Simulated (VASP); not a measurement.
# BiRh (P6_3/mmc) in VASP: further runs

BiRh is run at these levels: r2SCAN; tasks: single point.

Program: VASP 6.6.1. These are calculated values, not measurements. Logs are shortened: lines on timing, memory, paths and dates and some standing lists are left out, and cuts for length are marked.

### Step 1. The cell of the first run

It takes space group P6_3/mmc (No. 194, hexagonal). Conventional cell: a = 4.273 Å, b = 4.273 Å, c = 5.848 Å, α = 90.00°, β = 90.00°, γ = 120.00°. Within 3.9 Å of Bi (site symmetry -6m2) lie 6 Rh at 2.87 Å and 6 Bi at 3.83 Å. Within 3.8 Å of Rh (site symmetry -3m) lie 6 Bi at 2.87 Å and 2 Rh at 2.92 Å.

### Step 2. Single point, r2SCAN (23.12 Å³/atom)

POSCAR

```
BiRh
1.0
    4.2729320228      0.0000000000      0.0000000000
   -2.1364660114      3.7004676804      0.0000000000
    0.0000000000      0.0000000000      5.8482651865
Bi Rh
2 2
Direct
    0.3333333333      0.6666666667      0.2500000000
    0.6666666667      0.3333333333      0.7500000000
    0.0000000000      0.0000000000      0.0000000000
    0.0000000000      0.0000000000      0.5000000000
```

INCAR.step1

```
SYSTEM = BiRh
PREC = Accurate
ENCUT = 520
ISMEAR = 0
SIGMA = 0.1
LREAL = .FALSE.
LASPH = .TRUE.
NELM = 60
NBANDS = 38
GGA = PE
ALGO = Normal
EDIFF = 1E-4
LWAVE = .TRUE.
LCHARG = .FALSE.
```

INCAR.step2

```
SYSTEM = BiRh
PREC = Accurate
ENCUT = 520
EDIFF = 1E-7
ISMEAR = 0
SIGMA = 0.1
LREAL = .FALSE.
LASPH = .TRUE.
NELM = 60
ALGO = Normal
ISIF = 2
LWAVE = .FALSE.
LCHARG = .FALSE.
METAGGA = R2SCAN
LMIXTAU = .TRUE.
NBANDS = 38
ISTART = 1
```

KPOINTS

```
Automatic mesh
0
G
  12 12 8
  0 0 0
```

Potentials or basis: VASP PAW PBE potentials, release 64 (Bi_d, Rh_pv).

Launch:

```bash
> cat potpaw_PBE.64/Bi_d/POTCAR potpaw_PBE.64/Rh_pv/POTCAR > POTCAR
> cp INCAR.step1 INCAR
> mpirun -np 1 vasp_std > vasp.out
> cp INCAR.step2 INCAR
> mpirun -np 1 vasp_std > vasp.out
```

OUTCAR:

```text
SYSTEM = BiRh
   PREC = Accurate
   ENCUT = 520
   EDIFF = 1E-7
   ISMEAR = 0
   LREAL = .FALSE.
   LASPH = .TRUE.
   NELM = 60
   ISIF = 2
   METAGGA = R2SCAN
   ISTART = 1

 ion  position               nearest neighbor table
   1  0.333  0.667  0.250-   3 2.87   4 2.87   3 2.87   4 2.87   3 2.87   4 2.87   2 3.83   2 3.83
                             2 3.83   2 3.83   2 3.83   2 3.83
   2  0.667  0.333  0.750-   3 2.87   4 2.87   3 2.87   4 2.87   3 2.87   4 2.87   1 3.83   1 3.83
                             1 3.83   1 3.83   1 3.83   1 3.83
   3  0.000  0.000  0.000-   1 2.87   2 2.87   2 2.87   1 2.87   2 2.87   1 2.87   4 2.92   4 2.92

   4  0.000  0.000  0.500-   1 2.87   2 2.87   2 2.87   1 2.87   2 2.87   1 2.87   3 2.92   3 2.92

  LATTYP: Found a hexagonal cell.
 ALAT       =     4.2729320228
 C/A-ratio  =     1.3686773287

  Lattice vectors:

 A1 = (   4.2729320228,   0.0000000000,   0.0000000000)
 A2 = (  -2.1364660114,   3.7004676804,   0.0000000000)
 A3 = (   0.0000000000,   0.0000000000,   5.8482651865)

Analysis of symmetry for initial positions (statically):
=====================================================================
 Subroutine PRICEL returns:
 Original cell was already a primitive cell.

 Routine SETGRP: Setting up the symmetry group for a
 hexagonal supercell.

 Subroutine GETGRP returns: Found 24 space group operations
 (whereof 12 operations were pure point group operations)
 out of a pool of 24 trial point group operations.

The static configuration has the point symmetry D_3d.
 The point group associated with its full space group is D_6h.

Analysis of symmetry for dynamics (positions and initial velocities):
=====================================================================
 Subroutine PRICEL returns:
 Original cell was already a primitive cell.

 Routine SETGRP: Setting up the symmetry group for a
 hexagonal supercell.

 Subroutine GETGRP returns: Found 24 space group operations
 (whereof 12 operations were pure point group operations)
 out of a pool of 24 trial point group operations.

The dynamic configuration has the point symmetry D_3d.
 The point group associated with its full space group is D_6h.

 Subroutine INISYM returns: Found 24 space group operations
 (whereof 12 operations are pure point group operations),
 and found     1 'primitive' translations

----------------------------------------------------------------------------------------

                                     Primitive cell

  volume of cell :      92.4719

  direct lattice vectors                    reciprocal lattice vectors
     4.272932023  0.000000000  0.000000000     0.234031338  0.135118056  0.000000000
    -2.136466011  3.700467680  0.000000000     0.000000000  0.270236112  0.000000000
     0.000000000  0.000000000  5.848265186     0.000000000  0.000000000  0.170990878

  length of vectors
     4.272932023  4.272932023  5.848265186     0.270236112  0.270236112  0.170990878

  position of ions in fractional coordinates (direct lattice)
     0.333333333  0.666666667  0.250000000
     0.666666667  0.333333333  0.750000000
     0.000000000  0.000000000  0.000000000
     0.000000000  0.000000000  0.500000000

  ion indices of the primitive-cell ions
   primitive index   ion index
                 1           1
                 2           2
                 3           3
                 4           4

----------------------------------------------------------------------------------------

 KPOINTS: Automatic mesh

Automatic generation of k-mesh.
 Grid dimensions read from file:
 generate k-points for:   12   12    8

 Generating k-lattice:

  Cartesian coordinates                     Fractional coordinates (reciprocal lattice)
     0.019502612  0.011259838  0.000000000     0.083333333  0.000000000  0.000000000
     0.000000000  0.022519676  0.000000000     0.000000000  0.083333333  0.000000000
     0.000000000  0.000000000  0.021373860     0.000000000  0.000000000  0.125000000

  Length of vectors
     0.022519676  0.022519676  0.021373860

  Shift w.r.t. Gamma in fractional coordinates (k-lattice)
     0.000000000  0.000000000  0.000000000

 Subroutine IBZKPT returns following result:
 ===========================================

 Found     95 irreducible k-points:

 Following reciprocal coordinates:
            Coordinates               Weight
  0.000000  0.000000  0.000000      1.000000
  0.083333  0.000000  0.000000      6.000000
  0.166667  0.000000  0.000000      6.000000
  0.250000 -0.000000  0.000000      6.000000
  0.333333  0.000000  0.000000      6.000000
  0.416667 -0.000000  0.000000      6.000000
[... 16 lines left out ...]
  0.250000 -0.000000  0.125000     12.000000
  0.333333  0.000000  0.125000     12.000000
 [... further k-points ...]
   k-points           NKPTS =     95   k-points in BZ     NKDIM =     95   number of bands    NBANDS=     38
   number of dos      NEDOS =    301   number of ions     NIONS =      4
   total plane-waves  NPLWV =  49152
   dimension x,y,z NGX =    32 NGY =   32 NGZ =   48
   dimension x,y,z NGXF=    64 NGYF=   64 NGZF=   96
   ions per type =               2   2
   NGX,Y,Z   is equivalent  to a cutoff of  12.45, 12.45, 13.64 a.u.
   NGXF,Y,Z  is equivalent  to a cutoff of  24.90, 24.90, 27.29 a.u.
 SYSTEM =  BiRh
   PREC   = accura    normal or accurate (medium, high low for compatibility)
   ISTART =      1    job   : 0-new  1-cont  2-samecut
   ICHARG =      0    charge: 1-file 2-atom 10-const
   ISPIN  =      1    spin polarized calculation?
   LNONCOLLINEAR =      F non collinear calculations
   LSORBIT =      F    spin-orbit coupling
   LASPH  =      T    aspherical Exc in radial PAW
   ENCUT  =  520.0 eV  38.22 Ry    6.18 a.u.   7.94  7.94 10.87*2*pi/ulx,y,z
   NELM   =     60;   NELMIN=  2; NELMDL=  0     # of ELM steps
   EDIFF  = 0.1E-06   stopping-criterion for ELM
   LREAL  =      F    real-space projection
   EDIFFG = 0.1E-05   stopping-criterion for IOM
   NSW    =      0    number of steps for IOM
   IBRION =     -1    ionic relax: 0-MD 1-quasi-New 2-CG
   NFREE  =      0    steps in history (QN), initial steepest desc. (CG)
   ISIF   =      2    stress and relaxation
   ISYM   =      2    0-nonsym 1-usesym 2-fastsym
   POTIM  = 0.5000    time-step for ionic-motion
   TEBEG  =    0.0;   TEEND  =   0.0 temperature during run
   PSTRESS=    0.0 pullay stress
   NELECT =      60.0000    total number of electrons
   NUPDOWN=      -1.0000    fix difference up-down
   EMIN   =  10.00;   EMAX   =-10.00  energy-range for DOS
   EFERMI =   0.00;   METHOD = LEGACY
   ISMEAR =     0;   SIGMA  =   0.10  broadening in eV -4-tet -1-fermi 0-gaus
   EFERMI_NEDOS =   21; number of points for ismear=-14 and -15
   IALGO  =     38    algorithm
   IMIX   =      4    mixing-type and parameters
     AMIX     =   0.40;   BMIX     =  1.00
     AMIX_MAG =   1.60;   BMIX_MAG =  1.00
  volume/ion in A,a.u.               =      23.12       156.01
  Fermi-wavevector in a.u.,A,eV,Ry     =   1.417279  2.678269 27.329749  2.008680
  Thomas-Fermi vector in A             =   2.538526
   LORBIT       =      0    0 simple, 1 ext, 2 COOP (PROOUT), +10 PAW based schemes
   METAGGA = R2SCAN    functional components
   LHFCALC =     F    Hartree Fock is set to
   AEXX    =    0.0000 exact exchange contribution
   IVDW    =     0    specifies the selected vdW correction
   LEPSILON=     F    determine dielectric tensor
   LRPA    =     F    only Hartree local field effects (RPA)
 non-spin polarized calculation
 Gauss-broadening in eV      SIGMA  =   0.10
  energy-cutoff  :      520.00
  volume of cell :       92.47
 maximum number of plane-waves:      2538
 NGX is ok and might be reduce to    32
   NGX = 15   NGY = 15   NGZ = 21

 number of electron      60.0000022 magnetization

 Free energy of the ion-electron system (eV)
  ---------------------------------------------------
  ext. energy  EPLUGINS =         0.00000000
  ---------------------------------------------------
  free energy    TOTEN  =      -165.76753981 eV

  energy without entropy =     -165.75365049  energy(sigma->0) =     -165.76059515

 E-fermi :   8.1899     XC(G=0): -12.0579

 val. band max:        8.1875768816   @ k =   0.1667   0.0833   0.3750
 cond. band min:       8.1946287025   @ k =   0.1667   0.1667   0.2500
 fundamental gap:      0.0070518209
 Fermi energy:         8.1898544518

 k-point     1 :       0.0000    0.0000    0.0000
  band No.  band energies     occupation
      1     -39.1229      2.00000
      2     -38.9513      2.00000
      3     -38.9513      2.00000
      4     -38.9420      2.00000
      5     -38.9332      2.00000
      6     -38.9332      2.00000
[... 30 lines left out ...]
     37      15.1181      0.00000
     38      15.1181      0.00000

 k-point     2 :       0.0833    0.0000    0.0000
  band No.  band energies     occupation
      1     -39.1229      2.00000
      2     -38.9515      2.00000
      3     -38.9514      2.00000
      4     -38.9420      2.00000
      5     -38.9333      2.00000
      6     -38.9332      2.00000
[... 30 lines left out ...]
     37      15.0134      0.00000
     38      15.4532      0.00000

 k-point     3 :       0.1667    0.0000    0.0000
  band No.  band energies     occupation
      1     -39.1227      2.00000
      2     -38.9521      2.00000
      3     -38.9515      2.00000
      4     -38.9420      2.00000
      5     -38.9337      2.00000
      6     -38.9334      2.00000
[... 30 lines left out ...]
     37      15.5194      0.00000
     38      15.6608      0.00000

 k-point     4 :       0.2500   -0.0000    0.0000
  band No.  band energies     occupation
      1     -39.1226      2.00000
      2     -38.9528      2.00000
      3     -38.9516      2.00000
      4     -38.9420      2.00000
      5     -38.9342      2.00000
      6     -38.9336      2.00000
[... 30 lines left out ...]
     37      15.0377      0.00000
     38      15.8561      0.00000
[... 703 lines left out ...]
      4     -38.9489      2.00000
      5     -38.9344      2.00000
      6     -38.9341      2.00000
[... 30 lines left out ...]
     37      15.2871      0.00000
     38      15.9202      0.00000

 k-point    23 :       0.2500   -0.0000    0.1250
  band No.  band energies     occupation
      1     -39.1158      2.00000
      2     -38.9521      2.00000
      3     -38.9509      2.00000
      4     -38.9489      2.00000
      5     -38.9349      2.00000
      6     -38.9343      2.00000
[... 30 lines left out ...]
     37      15.8165      0.00000
     38      16.0927      0.00000

 k-point    24 :       0.3333    0.0000    0.1250
  band No.  band energies     occupation
      1     -39.1156      2.00000
      2     -38.9528      2.00000
      3     -38.9510      2.00000
      4     -38.9490      2.00000
      5     -38.9354      2.00000
      6     -38.9345      2.00000
[... 30 lines left out ...]
     37      15.7897      0.00000
     38      15.8509      0.00000

 [... further k-points ...]
[... 5 lines left out ...]
  --------------------------------------------------------------------------------------
  -------------------------------------------------------------------------------------
  Total       -5.3035613     -5.3035613     -5.2533971      0.0000000      0.0000000      0.0000000
  in kB      -91.8900562    -91.8900562    -91.0209056      0.0000000      0.0000000      0.0000000
  external PRESSURE =     -91.6003393 kB  Pullay stress =       0.0000000 kB

 VOLUME and BASIS-vectors are now :
 -----------------------------------------------------------------------------
  energy-cutoff  :      520.00
  volume of cell :       92.47
      direct lattice vectors                 reciprocal lattice vectors
     4.272932023  0.000000000  0.000000000     0.234031338  0.135118056  0.000000000
    -2.136466011  3.700467680  0.000000000     0.000000000  0.270236112  0.000000000
     0.000000000  0.000000000  5.848265186     0.000000000  0.000000000  0.170990878

 POSITION                                       TOTAL-FORCE (eV/Angst)
 -----------------------------------------------------------------------------------
     -0.00000      2.46698      1.46207        -0.000000     -0.000000      0.000000
      2.13647      1.23349      4.38620         0.000000      0.000000      0.000000
      0.00000      0.00000      0.00000        -0.000000      0.000000      0.000000
      0.00000      0.00000      2.92413        -0.000000      0.000000      0.000000
 -----------------------------------------------------------------------------------
    total drift:                                0.000000     -0.000000      0.000000

  FREE ENERGIE OF THE ION-ELECTRON SYSTEM (eV)
  ---------------------------------------------------
  free  energy   TOTEN  =      -165.7675398112 eV

  energy  without entropy=     -165.7536504922  energy(sigma->0) =     -165.76059515
```

Run time: 7.2 min. Hardware: 1 thread of Intel Xeon 6975P-C (Granite Rapids), shared host; peak memory 0.41 GiB.

Results:

- Free energy: -165.7675 eV
- Pressure: -9.2 GPa
- Band gap on the k mesh: zero (bands 30 and 31 overlap by 2.20 eV)

Caveat: the cell stands under tension; the PAW data sets were made with another functional, which shifts forces and pressure a little; spin-orbit coupling is left out, which moves the levels of the heavy elements.

### Step 3. Single point, r2SCAN

This run uses another cell than the first one, of 20.55 Å³/atom.

POSCAR

```
BiRh
1.0
    4.0940008647      0.0000000000      0.0000000000
   -2.0470004323      3.5455087519      0.0000000000
    0.0000000000      0.0000000000      5.6630000000
Bi Rh
2 2
Direct
    0.3333333333      0.6666666667      0.2500000000
    0.6666666667      0.3333333333      0.7500000000
    0.0000000000      0.0000000000      0.0000000000
    0.0000000000      0.0000000000      0.5000000000
```

INCAR.step1

```
ALGO = Normal
EDIFF = 1E-4
ENCUT = 520
GGA = PE
ISMEAR = 0
LASPH = True
LCHARG = False
LREAL = False
LWAVE = True
NBANDS = 38
NELM = 60
PREC = Accurate
SIGMA = 0.1
```

INCAR.step2

```
ALGO = Normal
EDIFF = 1E-7
ENCUT = 520
ISIF = 2
ISMEAR = 0
ISTART = 1
LASPH = True
LCHARG = False
LMIXTAU = True
LREAL = False
LWAVE = False
METAGGA = R2SCAN
NBANDS = 38
NELM = 60
PREC = Accurate
SIGMA = 0.1
```

KPOINTS

```
k-points
0
Gamma
  6 6 4
```

Potentials or basis: VASP PAW PBE potentials, release 64 (Bi_d, Rh_pv).

Launch:

```bash
> cat potpaw_PBE.64/Bi_d/POTCAR potpaw_PBE.64/Rh_pv/POTCAR > POTCAR
> cp INCAR.step1 INCAR
> mpirun -np 1 vasp_std > vasp.out
> cp INCAR.step2 INCAR
> mpirun -np 1 vasp_std > vasp.out
```

Run time: 2.5 min. Hardware: 1 thread of Intel Xeon Platinum 8488C (Sapphire Rapids), shared host; peak memory 0.23 GiB.

It converged, with:

| Quantity | Value |
| --- | --- |
| Free energy | -165.9838 eV |
| Pressure | 3.5 GPa |
| Band gap on the k mesh | zero (bands 30 and 31 overlap by 2.62 eV) |

Stress tensor (GPa, compression positive):
```
3.54 0.00 0.00
0.00 3.54 0.00
0.00 0.00 3.30
```

Levels at points of the mesh, in eV from the Fermi level:
```csv
k point,band 26,band 27,band 28,band 29,band 30,band 31,band 32,band 33,band 34,band 35
"(0.00, 0.00, 0.00)",-2.24,-1.20,-1.20,1.25,1.25,1.30,3.35,3.69,4.64,4.64
"(0.50, 0.00, 0.00)",-2.06,-2.03,-1.83,-1.40,-1.16,-1.15,0.04,2.92,5.41,5.52
"(0.00, 0.00, 0.50)",-2.32,-2.32,-2.32,-0.29,-0.29,3.46,3.46,3.46,3.46,6.16
"(0.50, 0.00, 0.50)",-2.18,-1.98,-1.98,-1.72,-1.72,1.48,1.48,2.67,2.67,5.49
```

Caveat: the cell stands under pressure; the PAW data sets were made with another functional, which shifts forces and pressure a little; spin-orbit coupling is left out, which moves the levels of the heavy elements.

(Continued in part 2 of 2.)

The gap in the log of VASP goes by the Fermi energy; the results here count the filled bands.